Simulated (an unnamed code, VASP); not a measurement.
# Cross-check of MgO between VASP and the unnamed code

Aim: how closely do two programs agree when they are given the same cell, functional and k mesh? The cell comes out of the VASP series on this material, whose earlier steps may have relaxed, scaled or displaced it; both programs get it as it stands.

Program: the unnamed code. Level of theory: plane waves, with VASP 6.6.1 beside it; band structure at HSE06. Results are calculated unless marked as measured.

## (1) The starting structure

The structure is hexagonal, space group P-6m2 (No. 187). Conventional cell: a = 2.938 Å, b = 2.938 Å, c = 2.680 Å, α = 90.00°, β = 90.00°, γ = 120.00°. Nearest to Mg lie 6 O at 2.16 Å. O has 6 Mg at 2.16 Å nearest. Farther neighbours and most contacts between anions are not listed.

## (2) the unnamed code: band structure, HSE06

The unnamed code runs on its default PAW (the set named soft_2) files.

Levels along a path test the potential and the projectors away from the mesh points.

The input, input.yaml:

```yaml
crystal:
  lattice:
    - [2.938020952, 0.0, 0.0]
    - [-1.469010476, 2.544400781, 0.0]
    - [0.0, 0.0, 2.67968]
  atoms:
    - { symbol: Mg, position: [0.0, 0.0, 0.0] }
    - { symbol: O, position: [0.333333333, 0.666666667, 0.5] }
hamiltonian:
  xc: { exchange: pbe, correlation: pbe, exx: { coeff: 0.25, omega: 0.2 } }
  pseudopotentials: { kind: paw }
kpoints:
  mp_grid: { grid: [6, 6, 6] }
  band_path:
    path:
      - [0.0, 0.0, 0.0]
      - [0.42857, 0.0, 0.0]
      - [0.40476, 0.19048, 0.0]
      - [0.33333, 0.33333, 0.0]
      - [0.19048, 0.19048, 0.0]
      - [0.0, 0.0, 0.07143]
      - [0.0, 0.0, 0.5]
      - [0.42857, 0.0, 0.5]
      - [0.38095, 0.2381, 0.5]
      - [0.19048, 0.19048, 0.5]
      - [0.5, 0.0, 0.35714]
      - [0.33333, 0.33333, 0.0]
      - [0.33333, 0.33333, 0.5]
    npoints: 1
scf:
  occupations: { method: gaussian, width: 0.02 }
  n_extra_bands: 7
output:
  forces: true
  stress: true
  eigenvalues: true
  write_density: true
  write_potential: true
  elf: true
  volumetric_format: npy
```

Started as:

```console
dft run input.yaml --threads 4 --pin off --max-ram 9216MiB --backend cpu --events-out ev --progress --plain --runs-dir out
```

Numbers of over 12 decimals in the logs are rounded to 6 here.

What it wrote:

```text
Warning: output.stress: scf.convergence.dr2_threshold = 1e-7 eV (the SCF's general default) is looser than the 2e-10 eV advised for a printed stress (1e-10 eV for each atom of the cell: 2). What an SCF threshold leaves in a stress goes as its square root, and in the free energy as the threshold itself, and one threshold admits the most on a small cell: [figures from the program's tests cut] Set scf.convergence.dr2_threshold to 2e-10 eV or tighter. The threshold is an SCF's pass mark: one that does not reach it within its budget of iterations ends unconverged, or closes short of it on a stop that the run arms, and scf.convergence.dr2_threshold's page says what that costs each kind of run
Warning: output.stress: scf.exx.energy_threshold = 1e-6 eV is looser than the 2e-8 eV advised for a stress under a hybrid functional (1e-8 eV for each atom of the cell: 2). Every SCF of the exchange loop can meet its threshold on dr2 while the loop round them stops early: no threshold on dr2 bounds what that leaves in the stress. Set scf.exx.energy_threshold to 2e-8 eV or tighter. The threshold is the loop's pass mark: a loop that does not reach it within its budget of cycles ends unconverged, and scf.exx.energy_threshold's page has the law
scf.n_extra_bands = 7 over 8 filled bands (N_el = 16.0): the run solves 15 bands
Engine: dft, aarch64-unknown-linux-gnu
Pseudopotentials: kind: paw
Pseudopotential: Mg, paw, valence charge 10, recommended cutoff 420 eV (normal), Mg.paw
Pseudopotential: O, paw, valence charge 6, recommended cutoff 420 eV (normal), O.paw
Functional definition: unnamed
  parameter a_1 = 0.25
  parameter omega_1 = 0.2/angstrom
  exchange = pbe_x + (-a_1)*pbe_x_sr(omega_1) + a_1*exact_x_sr(omega_1)
  correlation = pbe_c
Crystal: 2 atoms, lattice volume = 20.032 Å³
Basis set: ecut = 420 eV, 393 PW (Γ), exchange–correlation on 40×40×36 points (8 copies of the dense FFT grid, shifted against one another)
Bands: 15, of which v1, the nominal top of the filled ones, is band 8 counted from 1 (7 counted from 0)
Symmetry: 12 space group operations
Space group: P-6m2 (ITA 187), of the structure as read, at distance tolerance 2.7e-5 Å
k-points: 28 of 216 (time reversal used)
Non-local potential: Mg, projectors of the file, l = 0: 3, l = 1: 2, l = 2: 1
Non-local potential: O, projectors of the file, l = 0: 2, l = 1: 2, l = 2: 1
PAW form: soft (Blöchl's): semilocal exchange-correlation on the pseudo side does not see the compensation charge
PAW frozen core: Mg, regenerated for the run's functional, and the local potential with it (the file was generated under x = pbe(κ = 0.804, μ = 0.219515), c = pbe(β = 0.066725))
PAW frozen core: O, regenerated for the run's functional, and the local potential with it (the file was generated under x = pbe(κ = 0.804, μ = 0.219515), c = pbe(β = 0.066725))
PAW one-centre angular grid: Mg, 110 points (default); XC on 96 Gauss nodes
PAW one-centre angular grid: O, 110 points (default); XC on 96 Gauss nodes
Initial density: superposition of atomic densities (neutral atoms: chi_scale 0, normalization atom), corrected by the library's trained network
Initial wavefunctions: pseudopotential atomic-orbital guess
Functional: x = pbe(κ = 0.804, μ = 0.219515), c = pbe(β = 0.066725), warm-up for x = pbe(κ = 0.804, μ = 0.219515) + 0.25 (exact − pbe) at short range (hse, ω = 0.2 Å⁻¹), c = pbe(β = 0.066725)
SCF iter   1: F=—  HF=-2493.461676 eV  |F-HF|=—  |Δ(HF+E_count)|=         —  Δρ=2.03e-3  dr2=7.17e-4  ethr=1.77e-3  ⟨swp⟩=2.0  Hψ=2712  notcnv=0
preconditioner: auto → none  [insulator: Δε(μ)=2.991 eV  Ē_g=21.355 eV  σ=0.020 eV  W_gap=1.00  n_scr=8 (ndim 8)  ℏωp=23.5 eV  f_vac=0.000  D(μ)=0.00/eV (n_scr^D=0)]
SCF iter   2: F=-2493.461814 eV  HF=-2493.461786 eV  |F-HF|=2.83e-5  |Δ(HF+E_count)|=   1.10e-4  Δρ=8.44e-4  dr2=1.20e-4  ethr=4.48e-6  ⟨swp⟩=2.9  Hψ=873  notcnv=0  defer=10
SCF 1 stopped early in 2 iterations: F = -2493.461814 eV  dr2 = 1.20e-4
  greatest PAW one-centre occupation: 1.000 electrons in one spin orbital (limit 2), on the Mg atom at site 0 (counted from 0), in its partial waves of l = 0
Initial density: handed on by an earlier stage of this run
Initial wavefunctions: those handed on with the density
Functional: x = pbe(κ = 0.804, μ = 0.219515) + 0.25 (exact − pbe) at short range (hse, ω = 0.2 Å⁻¹), c = pbe(β = 0.066725)
Exchange kernel: α = 0.2500, screened, ω = 0.2000 Å⁻¹, Wigner–Seitz truncation, v(0) = 1117.7790 eV·Å³, q-mesh 6×6×6, nearest image of the exchange supercell L = 16.08 Å, pair-density grid 15×15×15, without the augmentation charges, whose exchange is taken in its separable form by FFT convolution over the k-point mesh (sized by the pseudopotential files, 18×18×18 at the most), smooth part of the exact exchange by density-matrix convolution
Frozen-core exchange: fock
SCF iter   1: F=—  HF=-2493.605285 eV  |F-HF|=—  |Δ(HF+E_count)|=         —  Δρ=7.72e-3  dr2=7.70e-3  ethr=7.50e-6  ⟨swp⟩=5.0  Hψ=1682  notcnv=0
preconditioner: auto → none  [insulator: Δε(μ)=4.597 eV  Ē_g=23.971 eV  σ=0.020 eV  W_gap=1.00  n_scr=8 (ndim 8)  ℏωp=23.5 eV  f_vac=0.000  D(μ)=0.00/eV (n_scr^D=0)]
SCF iter   2: F=—  HF=-2493.602518 eV  |F-HF|=—  |Δ(HF+E_count)|=   2.77e-3  Δρ=4.07e-3  dr2=1.53e-3  ethr=7.50e-6  ⟨swp⟩=3.0  Hψ=1013  notcnv=0
SCF iter   3: F=—  HF=-2493.606056 eV  |F-HF|=—  |Δ(HF+E_count)|=   3.54e-3  Δρ=1.89e-3  dr2=8.81e-4  ethr=7.01e-6  ⟨swp⟩=2.5  Hψ=805  notcnv=0  defer=3
iter 4 solved again at ethr=2.45e-7 eV; its pass at ethr=5.37e-6 eV (dr2=3.91e-5 eV) is discarded
SCF iter   4: F=—  HF=-2493.605817 eV  |F-HF|=—  |Δ(HF+E_count)|=   2.40e-4  Δρ=5.04e-4  dr2=4.34e-5  ethr=2.45e-7  ⟨swp⟩=2.3  Hψ=1531  notcnv=0
SCF iter   5: F=—  HF=-2493.605837 eV  |F-HF|=—  |Δ(HF+E_count)|=   2.05e-5  Δρ=1.19e-4  dr2=5.16e-6  ethr=2.44e-7  ⟨swp⟩=2.6  Hψ=671  notcnv=0
SCF iter   6: F=-2493.605837 eV  HF=-2493.605837 eV  |F-HF|=5.10e-7  |Δ(HF+E_count)|=   2.75e-7  Δρ=3.30e-5  dr2=1.84e-6  ethr=2.20e-8  ⟨swp⟩=2.2  Hψ=655  notcnv=0
SCF 2 stopped early in 6 iterations: F = -2493.605837 eV  dr2 = 1.84e-6
hybrid outer 1: dexx = +4.130e-3 eV, tail = 3.33e-5 eV
Exchange kernel: α = 0.2500, screened, ω = 0.2000 Å⁻¹, Wigner–Seitz truncation, v(0) = 1117.7790 eV·Å³, q-mesh 6×6×6, nearest image of the exchange supercell L = 16.08 Å, pair-density grid 15×15×15, without the augmentation charges, whose exchange is taken in its separable form by FFT convolution over the k-point mesh (sized by the pseudopotential files, 18×18×18 at the most), smooth part of the exact exchange by density-matrix convolution
Frozen-core exchange: fock
SCF iter   1: F=—  HF=-2493.605812 eV  |F-HF|=—  |Δ(HF+E_count)|=         —  Δρ=1.19e-4  dr2=2.45e-6  ethr=1.04e-6  ⟨swp⟩=3.0  Hψ=882  notcnv=0
preconditioner: auto → none  [insulator: Δε(μ)=4.620 eV  Ē_g=23.942 eV  σ=0.020 eV  W_gap=1.00  n_scr=8 (ndim 8)  ℏωp=23.5 eV  f_vac=0.000  D(μ)=0.00/eV (n_scr^D=0)]
SCF iter   2: F=—  HF=-2493.605811 eV  |F-HF|=—  |Δ(HF+E_count)|=   7.96e-7  Δρ=9.86e-6  dr2=3.26e-8  ethr=1.48e-8  ⟨swp⟩=3.0  Hψ=736  notcnv=0
SCF iter   3: F=-2493.605811 eV  HF=-2493.605811 eV  |F-HF|=9.51e-9  |Δ(HF+E_count)|=   1.30e-7  Δρ=8.29e-6  dr2=1.07e-8  ethr=3.97e-11  ⟨swp⟩=4.1  Hψ=1270  notcnv=0
SCF 3 converged in 3 iterations: F = -2493.605811 eV  dr2 = 1.07e-8
  Residual-converged pass: ⟨swp⟩=2.2  Hψ=622  notcnv=0  max |occ|·‖R‖ = 2.4e-6 eV (tolerance 2.4e-6 eV)  dr2=1.07e-8  dr2_onsite=1.90e-9  max |Δocc| = 0.0e0
hybrid outer 2: dexx = +1.118e-7 eV, tail = 3.38e-8 eV, Δε = 2.81e-3 eV (about 1.93e-4 eV left of the loop's levels)
NSCF: frozen V_eff on 13 k-points
hybrid SCF converged: 2 outer / 9 inner (+2 warm-up), last move |dexx| = 1.12e-7 eV, tail = 3.38e-8 eV
Stability not checked: this state was not tested for a lower state beside it, because the functional holds exact exchange (a hybrid, or Hartree-Fock), whose exchange loop this test does not read (fock_operator; see scf.lower_state_search)
Free energy (F): -2493.605811 eV
Frozen-core exchange: fock
Harris-Foulkes:  -2493.605811 eV  (|F-HF|=9.51e-9)
Internal energy: -2493.605811 eV  (E = F + TS)
E sigma→0 (E₀):  -2493.605811 eV
Fermi energy:    9.035461 eV
--- Per-component energies (eV) ---
  E_band       = -353.672345
  E_kinetic    = 255.379407
  E_local      = -1659.980393  (includes V_loc(G=0)·N_el)
  E_nonlocal   = 141.062078
  E_hartree    = 577.689562
  E_xc         = -84.374014
  E_vxc        = -107.133740  (∫ρ·V_xc dr)
  E_exx        = -71.485332  (= α·E_x^exact, valence–valence)
  E_paw        = -399.062141  (= ΣΔE_a)
  E_vpaw       = 4.589409  (= ΣTr[D̂ρ^β])
  E_aug_tail   = 0.002414  (compensation charges beyond the density's cutoff)
  E_ewald      = -1252.775838
  E_core_change = -0.061555  (= ΣΔE_core)
  E_smearing   = -0.000000  (= −TS)
  E_closure    = -0.000000  (closes the sum)
  Σ components = -2493.605811   (vs F -2493.605811, Δ=0.00e0)
--- Forces (eV/Å), atoms counted from 1 ---
  atom   1  Mg     0.00000000    -0.00000000     0.00000000
  atom   2  O     -0.00000000     0.00000000     0.00000000
  max |Σ_I F_I| component: 3.59e-17 eV/Å
--- Stress (GPa, compression-positive) ---
       -5.241327      -0.000000       0.000000
       -0.000000      -5.241327       0.000000
        0.000000       0.000000      -6.607445
  P = ⅓ Tr σ = -5.6967 GPa (-56.967 kbar)
--- Band table (eV; the first three rows and the last of 28) ---
  k-point 0: bands = [... 4 lower, -12.2829, 6.0957, 6.0957, 6.3013, 11.3445, 20.4452, 24.2816, 24.2816, ... 3 higher]
  k-point 1: bands = [... 4 lower, -12.0271, 4.5537, 6.2238, 6.2238, 12.6809, 20.6397, 24.6393, 24.6393, ... 3 higher]
  k-point 2: bands = [... 4 lower, -11.4552, 2.0940, 6.4935, 6.4935, 14.8432, 19.6318, 25.6015, 25.6015, ... 3 higher]
  k-point 27: bands = [... 4 lower, -10.3055, 2.9562, 4.0602, 4.0857, 14.7711, 19.1573, 22.3838, 23.5805, ... 3 higher]
```

The job ended after 13 s (4 threads of Arm Neoverse V1, shared host; peak memory 0.65 GiB).

## (3) VASP: band structure, HSE06

The same cell, functional, mesh and smearing now go to VASP, with its own data sets and cutoff.

Lines of VASP's logs that name or quote its potential files are left out.

The input, INCAR:

```
SYSTEM = MgO
PREC = Accurate
ENCUT = 520
EDIFF = 1E-06
NELM = 100
ISMEAR = 0
SIGMA = 0.02
LREAL = .FALSE.
ALGO = Normal
LHFCALC = .TRUE.
AEXX = 0.25
GGA = PE
HFSCREEN = 0.2
LASPH = .TRUE.
NBANDS = 10
PRECFOCK = Fast
LORBIT = 11
LWAVE = .FALSE.
LCHARG = .FALSE.
KPAR = 4
ISIF = 2
```

The input, POSCAR:

```
MgO
1.0
    2.9380209520      0.0000000000      0.0000000000
   -1.4690104760      2.5444007810      0.0000000000
    0.0000000000      0.0000000000      2.6796800000
Mg O
1 1
Direct
    0.0000000000      0.0000000000      0.0000000000
    0.3333333330      0.6666666670      0.5000000000
```

The input, KPOINTS:

```
Automatic mesh
0
Gamma
6 6 6
0 0 0
```

The input, KPOINTS_OPT:

```
Line mode
8
Line-mode
Reciprocal
  0.00000000   0.00000000   0.00000000 GAMMA
  0.50000000   0.00000000   0.00000000 M

  0.50000000   0.00000000   0.00000000 M
  0.33333333   0.33333333   0.00000000 K

  0.33333333   0.33333333   0.00000000 K
  0.00000000   0.00000000   0.00000000 GAMMA

  0.00000000   0.00000000   0.00000000 GAMMA
  0.00000000   0.00000000   0.50000000 A

  0.00000000   0.00000000   0.50000000 A
  0.50000000   0.00000000   0.50000000 L

  0.50000000   0.00000000   0.50000000 L
  0.33333333   0.33333333   0.50000000 H

  0.33333333   0.33333333   0.50000000 H
  0.00000000   0.00000000   0.50000000 A

  0.50000000   0.00000000   0.50000000 L
  0.50000000   0.00000000   0.00000000 M

  0.33333333   0.33333333   0.00000000 K
  0.33333333   0.33333333   0.50000000 H
```

PAW data sets: Mg and O (PBE family, release 64).

Started as:

```console
mpirun -np 4 vasp_std
```

What it wrote:

```text
[banner, memory and clock lines left out]
running    4 mpi-ranks, on    1 nodes
 distrk:  each k-point on    1 cores,    4 groups
 distr:  one band on    1 cores,    1 groups

 POSCAR found type information on POSCAR MgO
 POSCAR found :  2 types and       2 ions
 LDA part: xc-table for (Slater+PW92), standard interpolation
 found WAVECAR, reading the header
 POSCAR, INCAR and KPOINTS ok, starting setup
 FFT: planning ... GRIDC
 FFT: planning ... GRID_SOFT
 FFT: planning ... GRID
 reading WAVECAR
 the WAVECAR file was read successfully
 initial charge from wavefunction
 entering main loop
       N       E                     dE             d eps       ncg     rms          rms(c)
DAV:   1    -0.134832286282E+02   -0.13483E+02   -0.38492E-01   560   0.411E+00    0.311E-01
DAV:   2    -0.134843316280E+02   -0.11030E-02   -0.35830E-03   624   0.510E-01    0.219E-01
DAV:   3    -0.134836315681E+02    0.70006E-03   -0.86586E-04   602   0.168E-01    0.145E-01
DAV:   4    -0.134834173045E+02    0.21426E-03   -0.88281E-05   594   0.858E-02    0.880E-02
DAV:   5    -0.134833371209E+02    0.80184E-04   -0.34802E-05   592   0.678E-02    0.486E-02
DAV:   6    -0.134833115476E+02    0.25573E-04   -0.11104E-05   594   0.376E-02    0.275E-02
DAV:   7    -0.134833030215E+02    0.85261E-05   -0.38180E-06   594   0.197E-02    0.163E-02
DAV:   8    -0.134833002985E+02    0.27230E-05   -0.15174E-06   576   0.122E-02    0.976E-03
DAV:   9    -0.134832994607E+02    0.83782E-06   -0.49122E-07   292   0.751E-03
   1 F= -.13483299E+02 E0= -.13483299E+02  d E =-.275118E-39
 Start KPOINTS_OPT (optional k-point list driver)
k-point batch [1-28\72]
       N       E                     dE             ncg
DAV:   1     0.684829886315E+02   -0.52384E+04      616
DAV:   2    -0.813456888658E+03   -0.88194E+03      646
DAV:   3    -0.839722597368E+03   -0.26266E+02      690
DAV:   4    -0.839919637046E+03   -0.19704E+00      718
DAV:   5    -0.839920056378E+03   -0.41933E-03      746
DAV:   6    -0.839920057645E+03   -0.12666E-05      754
DAV:   7    -0.839920057651E+03   -0.56431E-08      674
[...]
k-point batch [57-72\72]
       N       E                     dE             ncg
DAV:   1     0.477784478195E+04   -0.62512E+04      368
DAV:   2     0.431685424213E+04   -0.46099E+03      364
DAV:   3     0.430463929443E+04   -0.12215E+02      368
DAV:   4     0.430454439853E+04   -0.94896E-01      388
DAV:   5     0.430454414975E+04   -0.24877E-03      394
DAV:   6     0.430454414896E+04   -0.79130E-06      378
```

Hardware: 4 MPI ranks of Intel Xeon 6975P-C (Granite Rapids), shared host.

(Continued in part 2 of 2.)

[Lines on the potential files, build, host, timing and source positions are cut from VASP's logs without a mark.]

[Logs are printed without paths, hosts, clocks, repeated set-up lines and the standing remarks that a program may print on its own settings, such as how far it seeks lower states.]

[Hosts, paths, dates, database ids (printed as entryN), source tags and the programs' standing remarks are cut or masked in the printed files.]
